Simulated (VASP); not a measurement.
# ScHg (Pm-3m) in VASP: single point with r2SCAN

Aim: the single point of ScHg with r2SCAN.

Everything below comes from runs of VASP 6.6.1. Logs are shortened: lines on timing, memory, paths and dates and some standing lists are left out, and cuts for length are marked.

**1. The cell of the first run**

The structure is cubic, space group Pm-3m (No. 221). The conventional cell has a = 3.525 Å, b = 3.525 Å, c = 3.525 Å, α = 90.00°, β = 90.00°, γ = 90.00°. Around Sc (site symmetry m-3m) lie 8 Hg at 3.05 Å. Hg (site symmetry m-3m) is surrounded by 8 Sc at 3.05 Å.

**2. Single point, r2SCAN**

POSCAR reads:

```
ScHg
1.0
    3.5245126073      0.0000000000      0.0000000000
    0.0000000000      3.5245126073      0.0000000000
    0.0000000000      0.0000000000      3.5245126073
Sc Hg
1 1
Direct
    0.5000000000      0.5000000000      0.5000000000
    0.0000000000      0.0000000000      0.0000000000
```

INCAR.step1 reads:

```
SYSTEM = ScHg
  PREC = Accurate
  ENCUT = 520
  ISMEAR = 0
  SIGMA = 0.1
  LREAL = .False.
  LASPH = .True.
  NELM = 100
  NBANDS = 18
  GGA = PE
  ALGO = Normal
  EDIFF = 1E-4
  LWAVE = .True.
  LCHARG = .False.
```

INCAR.step2 reads:

```
SYSTEM = ScHg
  PREC = Accurate
  ENCUT = 520
  EDIFF = 1E-6
  ISMEAR = 0
  SIGMA = 0.1
  LREAL = .False.
  LASPH = .True.
  NELM = 100
  ALGO = Normal
  ISIF = 2
  LWAVE = .False.
  LCHARG = .True.
  METAGGA = R2SCAN
  LMIXTAU = .True.
  LELF = .True.
  LVHAR = .True.
  NBANDS = 18
  ISTART = 1
```

KPOINTS reads:

```
regular mesh
0
Gamma
  12 12 12
  0 0 0
```

Potentials or basis: VASP PAW PBE potentials, release 64 (Sc_sv, Hg).

Command:

```sh
$ cat potpaw_PBE.64/Sc_sv/POTCAR potpaw_PBE.64/Hg/POTCAR > POTCAR
$ cp INCAR.step1 INCAR
$ mpirun -np 1 vasp_std > vasp.out
$ cp INCAR.step2 INCAR
$ mpirun -np 1 vasp_std > vasp.out
```

OUTCAR:

```text
SYSTEM = ScHg
   PREC = Accurate
   ENCUT = 520
   EDIFF = 1E-6
   ISMEAR = 0
   LREAL = .False.
   LASPH = .True.
   NELM = 100
   ISIF = 2
   METAGGA = R2SCAN
   ISTART = 1

 ion  position               nearest neighbor table
   1  0.500  0.500  0.500-   2 3.05   2 3.05   2 3.05   2 3.05   2 3.05   2 3.05   2 3.05   2 3.05

   2  0.000  0.000  0.000-   1 3.05   1 3.05   1 3.05   1 3.05   1 3.05   1 3.05   1 3.05   1 3.05

  LATTYP: Found a simple cubic cell.
 ALAT       =     3.5245126073

  Lattice vectors:

 A1 = (   3.5245126073,   0.0000000000,   0.0000000000)
 A2 = (   0.0000000000,   3.5245126073,   0.0000000000)
 A3 = (   0.0000000000,   0.0000000000,   3.5245126073)

Analysis of symmetry for initial positions (statically):
=====================================================================
 Subroutine PRICEL returns:
 Original cell was already a primitive cell.

 Routine SETGRP: Setting up the symmetry group for a
 simple cubic supercell.

 Subroutine GETGRP returns: Found 48 space group operations
 (whereof 48 operations were pure point group operations)
 out of a pool of 48 trial point group operations.

The static configuration has the point symmetry O_h .

Analysis of symmetry for dynamics (positions and initial velocities):
=====================================================================
 Subroutine PRICEL returns:
 Original cell was already a primitive cell.

 Routine SETGRP: Setting up the symmetry group for a
 simple cubic supercell.

 Subroutine GETGRP returns: Found 48 space group operations
 (whereof 48 operations were pure point group operations)
 out of a pool of 48 trial point group operations.

The dynamic configuration has the point symmetry O_h .

 Subroutine INISYM returns: Found 48 space group operations
 (whereof 48 operations are pure point group operations),
 and found     1 'primitive' translations

----------------------------------------------------------------------------------------

                                     Primitive cell

  volume of cell :      43.7822

  direct lattice vectors                    reciprocal lattice vectors
     3.524512607  0.000000000  0.000000000     0.283727173  0.000000000  0.000000000
     0.000000000  3.524512607  0.000000000     0.000000000  0.283727173  0.000000000
     0.000000000  0.000000000  3.524512607     0.000000000  0.000000000  0.283727173

  length of vectors
     3.524512607  3.524512607  3.524512607     0.283727173  0.283727173  0.283727173

  position of ions in fractional coordinates (direct lattice)
     0.500000000  0.500000000  0.500000000
     0.000000000  0.000000000  0.000000000

  ion indices of the primitive-cell ions
   primitive index   ion index
                 1           1
                 2           2

----------------------------------------------------------------------------------------

 KPOINTS: regular mesh

Automatic generation of k-mesh.
 Grid dimensions read from file:
 generate k-points for:   12   12   12

 Generating k-lattice:

  Cartesian coordinates                     Fractional coordinates (reciprocal lattice)
     0.023643931  0.000000000  0.000000000     0.083333333  0.000000000  0.000000000
     0.000000000  0.023643931  0.000000000     0.000000000  0.083333333  0.000000000
     0.000000000  0.000000000  0.023643931     0.000000000  0.000000000  0.083333333

  Length of vectors
     0.023643931  0.023643931  0.023643931

  Shift w.r.t. Gamma in fractional coordinates (k-lattice)
     0.000000000  0.000000000  0.000000000

 Subroutine IBZKPT returns following result:
 ===========================================

 Found     84 irreducible k-points:

 Following reciprocal coordinates:
            Coordinates               Weight
  0.000000  0.000000  0.000000      1.000000
  0.083333  0.000000  0.000000      6.000000
  0.166667  0.000000  0.000000      6.000000
  0.250000  0.000000  0.000000      6.000000
  0.333333  0.000000  0.000000      6.000000
  0.416667  0.000000  0.000000      6.000000
[... 16 lines left out ...]
  0.333333  0.333333  0.000000     12.000000
  0.416667  0.333333  0.000000     24.000000
 [... further k-points ...]
   k-points           NKPTS =     84   k-points in BZ     NKDIM =     84   number of bands    NBANDS=     18
   number of dos      NEDOS =    301   number of ions     NIONS =      2
   total plane-waves  NPLWV =  21952
   dimension x,y,z NGX =    28 NGY =   28 NGZ =   28
   dimension x,y,z NGXF=    56 NGYF=   56 NGZF=   56
   ions per type =               1   1
   NGX,Y,Z   is equivalent  to a cutoff of  13.21, 13.21, 13.21 a.u.
   NGXF,Y,Z  is equivalent  to a cutoff of  26.41, 26.41, 26.41 a.u.
 SYSTEM =  ScHg
   PREC   = accura    normal or accurate (medium, high low for compatibility)
   ISTART =      1    job   : 0-new  1-cont  2-samecut
   ICHARG =      0    charge: 1-file 2-atom 10-const
   ISPIN  =      1    spin polarized calculation?
   LNONCOLLINEAR =      F non collinear calculations
   LSORBIT =      F    spin-orbit coupling
   LASPH  =      T    aspherical Exc in radial PAW
   ENCUT  =  520.0 eV  38.22 Ry    6.18 a.u.   6.55  6.55  6.55*2*pi/ulx,y,z
   NELM   =    100;   NELMIN=  2; NELMDL=  0     # of ELM steps
   EDIFF  = 0.1E-05   stopping-criterion for ELM
   LREAL  =      F    real-space projection
   EDIFFG = 0.1E-04   stopping-criterion for IOM
   NSW    =      0    number of steps for IOM
   IBRION =     -1    ionic relax: 0-MD 1-quasi-New 2-CG
   NFREE  =      0    steps in history (QN), initial steepest desc. (CG)
   ISIF   =      2    stress and relaxation
   ISYM   =      2    0-nonsym 1-usesym 2-fastsym
   POTIM  = 0.5000    time-step for ionic-motion
   TEBEG  =    0.0;   TEEND  =   0.0 temperature during run
   PSTRESS=    0.0 pullay stress
   NELECT =      23.0000    total number of electrons
   NUPDOWN=      -1.0000    fix difference up-down
   EMIN   =  10.00;   EMAX   =-10.00  energy-range for DOS
   EFERMI =   0.00;   METHOD = LEGACY
   ISMEAR =     0;   SIGMA  =   0.10  broadening in eV -4-tet -1-fermi 0-gaus
   EFERMI_NEDOS =   21; number of points for ismear=-14 and -15
   IALGO  =     38    algorithm
   IMIX   =      4    mixing-type and parameters
     AMIX     =   0.40;   BMIX     =  1.00
     AMIX_MAG =   1.60;   BMIX_MAG =  1.00
  volume/ion in A,a.u.               =      21.89       147.73
  Fermi-wavevector in a.u.,A,eV,Ry     =   1.320946  2.496226 23.740781  1.744898
  Thomas-Fermi vector in A             =   2.450735
   LORBIT       =      0    0 simple, 1 ext, 2 COOP (PROOUT), +10 PAW based schemes
   METAGGA = R2SCAN    functional components
   LHFCALC =     F    Hartree Fock is set to
   AEXX    =    0.0000 exact exchange contribution
   IVDW    =     0    specifies the selected vdW correction
   LEPSILON=     F    determine dielectric tensor
   LRPA    =     F    only Hartree local field effects (RPA)
 non-spin polarized calculation
 Gauss-broadening in eV      SIGMA  =   0.10
  energy-cutoff  :      520.00
  volume of cell :       43.78
 maximum number of plane-waves:      1208
 NGX is ok and might be reduce to    28
   NGX = 13   NGY = 13   NGZ = 13

 number of electron      23.0000011 magnetization

 Free energy of the ion-electron system (eV)
  ---------------------------------------------------
  ext. energy  EPLUGINS =         0.00000000
  ---------------------------------------------------
  free energy    TOTEN  =       -61.73466209 eV

  energy without entropy =      -61.72858946  energy(sigma->0) =      -61.73162578

 E-fermi :   4.3781     XC(G=0): -11.6870

 val. band max:        4.3094513601   @ k =   0.5000   0.2500   0.1667
 cond. band min:       4.4272763231   @ k =   0.1667   0.0000   0.0000
 fundamental gap:      0.1178249630
 Fermi energy:         4.3781366742

 k-point     1 :       0.0000    0.0000    0.0000
  band No.  band energies     occupation
      1     -48.1366      2.00000
      2     -25.7315      2.00000
      3     -25.7315      2.00000
      4     -25.7315      2.00000
      5      -4.5931      2.00000
      6      -3.9845      2.00000
[... 10 lines left out ...]
     17       9.3030      0.00000
     18       9.3030      0.00000

 k-point     2 :       0.0833    0.0000    0.0000
  band No.  band energies     occupation
      1     -48.1361      2.00000
      2     -25.7388      2.00000
      3     -25.7311      2.00000
      4     -25.7311      2.00000
      5      -4.4926      2.00000
      6      -3.9727      2.00000
[... 10 lines left out ...]
     17       9.6306      0.00000
     18       9.6306      0.00000

 k-point     3 :       0.1667    0.0000    0.0000
  band No.  band energies     occupation
      1     -48.1347      2.00000
      2     -25.7587      2.00000
      3     -25.7297      2.00000
      4     -25.7297      2.00000
      5      -4.2361      2.00000
      6      -3.9401      2.00000
[... 10 lines left out ...]
     17      10.4179      0.00000
     18      10.4179      0.00000

 k-point     4 :       0.2500    0.0000    0.0000
  band No.  band energies     occupation
      1     -48.1327      2.00000
      2     -25.7857      2.00000
      3     -25.7279      2.00000
      4     -25.7279      2.00000
      5      -3.9966      2.00000
      6      -3.8950      2.00000
[... 375 lines left out ...]
      4     -25.7188      2.00000
      5      -3.7995      2.00000
      6      -3.7484      2.00000
[... 10 lines left out ...]
     17       9.9629      0.00000
     18      12.0798      0.00000

 k-point    23 :       0.3333    0.3333    0.0000
  band No.  band energies     occupation
      1     -48.1252      2.00000
      2     -25.8030      2.00000
      3     -25.7989      2.00000
      4     -25.7185      2.00000
      5      -3.8343      2.00000
      6      -3.7758      2.00000
[... 10 lines left out ...]
     17       8.7918      0.00000
     18      12.3351      0.00000

 k-point    24 :       0.4167    0.3333    0.0000
  band No.  band energies     occupation
      1     -48.1238      2.00000
      2     -25.8191      2.00000
      3     -25.7980      2.00000
      4     -25.7167      2.00000
      5      -3.8740      2.00000
      6      -3.8093      2.00000
[... 10 lines left out ...]
     17       8.9313      0.00000
     18      11.4011      0.00000

 [... further k-points ...]
[... 5 lines left out ...]
  --------------------------------------------------------------------------------------
  -------------------------------------------------------------------------------------
  Total       -0.4239645     -0.4239645     -0.4239645     -0.0000000     -0.0000000      0.0000000
  in kB      -15.5146802    -15.5146802    -15.5146802     -0.0000000     -0.0000000      0.0000000
  external PRESSURE =     -15.5146802 kB  Pullay stress =       0.0000000 kB

 VOLUME and BASIS-vectors are now :
 -----------------------------------------------------------------------------
  energy-cutoff  :      520.00
  volume of cell :       43.78
      direct lattice vectors                 reciprocal lattice vectors
     3.524512607  0.000000000  0.000000000     0.283727173  0.000000000  0.000000000
     0.000000000  3.524512607  0.000000000     0.000000000  0.283727173  0.000000000
     0.000000000  0.000000000  3.524512607     0.000000000  0.000000000  0.283727173

 POSITION                                       TOTAL-FORCE (eV/Angst)
 -----------------------------------------------------------------------------------
      1.76226      1.76226      1.76226         0.000000      0.000000      0.000000
      0.00000      0.00000      0.00000         0.000000      0.000000      0.000000
 -----------------------------------------------------------------------------------
    total drift:                                0.000000      0.000000      0.000000

  FREE ENERGIE OF THE ION-ELECTRON SYSTEM (eV)
  ---------------------------------------------------
  free  energy   TOTEN  =       -61.7346620912 eV

  energy  without entropy=      -61.7285894608  energy(sigma->0) =      -61.73162578
```

It took 2.3 min on 1 thread of Intel Xeon Platinum 8488C (Sapphire Rapids), shared host; peak memory 0.22 GiB.

Results:

```yaml
Free_energy: -61.7347 eV
Pressure: -1.6 GPa
Band_gap_on_the_k_mesh: none (metal or under the smearing width)
```

Caveat: the PAW data sets were made with another functional, which shifts forces and pressure a little. The run has no spin-orbit coupling, so splittings on Hg are missing.
